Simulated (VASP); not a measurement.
# LuPd (Pm-3m) in VASP: a series of runs, part 2 of 2

VASP 6.6.1. The steps go on from the part before.

## (3) Relaxation of the atoms, LDA

This run uses another cell than the first one, of 17.92 Å³/atom.

Contents of INCAR:

```
PREC = Accurate
ENCUT = 520
EDIFF = 1E-6
ISMEAR = -1
SIGMA = 0.05
LREAL = F
LASPH = T
NELM = 80
ALGO = Normal
ISIF = 2
LWAVE = F
LCHARG = F
GGA = CA
IBRION = 2
NSW = 50
EDIFFG = -0.01
```

Contents of KPOINTS:

```
regular mesh
0
Gamma
  11 11 11
```

Contents of POSCAR:

```
LuPd
1.0
    3.2971462484      0.0000000000      0.0000000000
    0.0000000000      3.2971462484      0.0000000000
    0.0000000000      0.0000000000      3.2971462484
Lu Pd
1 1
Direct
    0.0000000000      0.0000000000      0.0000000000
    0.5000000000      0.5000000000      0.5000000000
```

Potentials or basis: VASP PAW PBE potentials, release 64 (Lu, Pd).

Run with:

```sh
> cat potpaw_PBE.64/Lu/POTCAR potpaw_PBE.64/Pd/POTCAR > POTCAR
> mpirun -np 1 vasp_std > vasp.out
```

OUTCAR:

```text
PREC = Accurate
   ENCUT = 520
   EDIFF = 1E-6
   ISMEAR = -1
   LREAL = F
   LASPH = T
   NELM = 80
   ISIF = 2
   GGA = CA
   IBRION = 2
   NSW = 50
   EDIFFG = -0.01

 ion  position               nearest neighbor table
   1  0.000  0.000  0.000-   2 2.86   2 2.86   2 2.86   2 2.86   2 2.86   2 2.86   2 2.86   2 2.86

   2  0.500  0.500  0.500-   1 2.86   1 2.86   1 2.86   1 2.86   1 2.86   1 2.86   1 2.86   1 2.86

  LATTYP: Found a simple cubic cell.
 ALAT       =     3.2971462484
[... 768 lines left out ...]

  FORCE on cell =-STRESS in cart. coord.  units (eV):
  Direction    XX          YY          ZZ          XY          YZ          ZX
  --------------------------------------------------------------------------------------
  -------------------------------------------------------------------------------------
  Total        1.5622419      1.5622419      1.5622419      0.0000000     -0.0000000      0.0000000
  in kB       69.8303500     69.8303500     69.8303500      0.0000000     -0.0000000      0.0000000
  external PRESSURE =      69.8303500 kB  Pullay stress =       0.0000000 kB

 VOLUME and BASIS-vectors are now :
 -----------------------------------------------------------------------------
  energy-cutoff  :      520.00
  volume of cell :       35.84
      direct lattice vectors                 reciprocal lattice vectors
     3.297146248  0.000000000  0.000000000     0.303292582  0.000000000  0.000000000
     0.000000000  3.297146248  0.000000000     0.000000000  0.303292582  0.000000000
     0.000000000  0.000000000  3.297146248     0.000000000  0.000000000  0.303292582

 POSITION                                       TOTAL-FORCE (eV/Angst)
 -----------------------------------------------------------------------------------
      0.00000      0.00000      0.00000         0.000000      0.000000      0.000000
      1.64857      1.64857      1.64857         0.000000      0.000000      0.000000
 -----------------------------------------------------------------------------------
    total drift:                               -0.000000      0.000000      0.000000

  FREE ENERGIE OF THE ION-ELECTRON SYSTEM (eV)
  ---------------------------------------------------
  free  energy   TOTEN  =       -13.5027669486 eV

  energy  without entropy=      -13.4910966094  energy(sigma->0) =      -13.49693178

 reached required accuracy - stopping structural energy minimisation
```

OSZICAR:

```text
N       E                     dE             d eps       ncg     rms          rms(c)
DAV:   1     0.166883506746E+03    0.16688E+03   -0.15007E+04  3110   0.553E+03
DAV:   2    -0.430304828769E+00   -0.16731E+03   -0.16121E+03  2602   0.504E+02
DAV:   3    -0.136834157590E+02   -0.13253E+02   -0.12915E+02  2594   0.103E+02
DAV:   4    -0.143114433743E+02   -0.62803E+00   -0.62553E+00  3555   0.200E+01
DAV:   5    -0.143265324735E+02   -0.15089E-01   -0.15087E-01  2995   0.279E+00    0.861E+00
DAV:   6    -0.137456016048E+02    0.58093E+00   -0.48947E+00  3004   0.227E+01    0.316E+00
DAV:   7    -0.135309420144E+02    0.21466E+00   -0.71033E-01  3815   0.470E+01    0.182E+00
DAV:   8    -0.135103514585E+02    0.20591E-01   -0.19817E-01  3174   0.380E+00    0.808E-01
DAV:   9    -0.135029111109E+02    0.74403E-02   -0.43828E-02  3613   0.486E+00    0.203E-01
DAV:  10    -0.135037135683E+02   -0.80246E-03   -0.11525E-02  3634   0.266E+00    0.216E-01
DAV:  11    -0.135027450826E+02    0.96849E-03   -0.34046E-03  3629   0.152E+00    0.151E-02
DAV:  12    -0.135027672854E+02   -0.22203E-04   -0.23645E-04  2707   0.108E-01    0.107E-02
DAV:  13    -0.135027669486E+02    0.33682E-06   -0.80362E-06  3231   0.472E-02
   1 F= -.13502767E+02 E0= -.13496932E+02  d E =-.135028E+02
```

Wall time 79 s (1 thread of Intel Xeon 8259CL, shared host); peak memory 0.19 GiB.

What came out:

```yaml
Free_energy: -13.5028 eV
Pressure_after_relaxing: 7.0 GPa
Band_gap_on_the_k_mesh: zero (an odd number of electrons rules out a gap without spin polarisation)
```

Final structure:
```cif
data_structure
_symmetry_space_group_name_H-M 'P 1'
_symmetry_Int_Tables_number 1
_cell_length_a 3.2971
_cell_length_b 3.2971
_cell_length_c 3.2971
_cell_angle_alpha 90.000
_cell_angle_beta 90.000
_cell_angle_gamma 90.000
_cell_volume 35.84
loop_
_atom_site_label
_atom_site_type_symbol
_atom_site_fract_x
_atom_site_fract_y
_atom_site_fract_z
_atom_site_occupancy
Lu1 Lu 0.00000 0.00000 0.00000 1
Pd1 Pd 0.50000 0.50000 0.50000 1
```

Caveat: the relaxation stopped at its first step, so nothing moved; the PAW data sets were made with another functional, which shifts forces and pressure a little; spin-orbit coupling is left out, which moves the levels of the heavy elements.

## (4) Single point, LDA

This run uses another cell than the first one, of 17.92 Å³/atom.

Contents of INCAR:

```
SYSTEM = LuPd
  PREC = Accurate
  ENCUT = 630
  EDIFF = 1E-6
  ISMEAR = -1
  SIGMA = 0.05
  LREAL = .False.
  LASPH = .True.
  NELM = 120
  ALGO = Normal
  ISIF = 2
  LWAVE = .False.
  LCHARG = .False.
  GGA = CA
  NBANDS = 28
  GGA_COMPAT = .False.
```

Contents of KPOINTS:

```
Automatic mesh
0
Gamma
  11 11 11
  0 0 0
```

POSCAR is that of step 3.

Potentials or basis: VASP PAW PBE potentials, release 64 (Lu, Pd_sv_GW).

Run with:

```sh
> cat potpaw_PBE.64/Lu/POTCAR potpaw_PBE.64/Pd_sv_GW/POTCAR > POTCAR
> mpirun -np 1 vasp_std > vasp.out
```

It took 45 s on 1 thread of Intel Xeon Platinum 8488C (Sapphire Rapids), shared host; peak memory 0.23 GiB.

Results (log left out):

```yaml
Free_energy: -12.1044 eV
Pressure: 7.4 GPa
Band_gap_on_the_k_mesh: zero (an odd number of electrons rules out a gap without spin polarisation)
```

Levels at points of the mesh, in eV from the Fermi level:
| k point | band 19 | band 20 | band 21 | band 22 | band 23 | band 24 |
| --- | --- | --- | --- | --- | --- | --- |
| (0.00, 0.00, 0.00) | -3.37 | -3.37 | -3.37 | 1.57 | 1.57 | 6.18 |

Caveat: the cell stands under pressure; the PAW data sets were made with another functional, which shifts forces and pressure a little; spin-orbit coupling is left out, which moves the levels of the heavy elements.

## (5) Summary

| task | potentials or basis | cell | cutoff (eV) | gap on the mesh (eV) | pressure (GPa) |
| --- | --- | --- | --- | --- | --- |
| relaxation of the atoms | VASP PAW PBE potentials, release 64 (Lu, Pd) | atoms relaxed from a = 3.103 Å, 2 atoms | 520 | none | 46.8 |
| relaxation of the atoms | VASP PAW PBE potentials, release 64 (Lu, Pd) | atoms relaxed from a = 3.297 Å, 2 atoms | 520 | none | 7.0 |
| single point | VASP PAW PBE potentials, release 64 (Lu, Pd_sv_GW) | a = 3.297 Å, 2 atoms | 630 | none | 7.4 |

Alike in all rows: level LDA; no spin polarisation; k mesh 11 × 11 × 11; smearing fermi-dirac 0.05 eV.

Caveats: the PAW data sets were made with another functional, which shifts forces and pressure a little; spin-orbit coupling is left out, which moves the levels of the heavy elements; the relaxation stopped at its first step, so nothing moved (at least some runs); the cell stands under pressure (at least some runs).

Absolute energies hang on the potentials; compare differences alone.
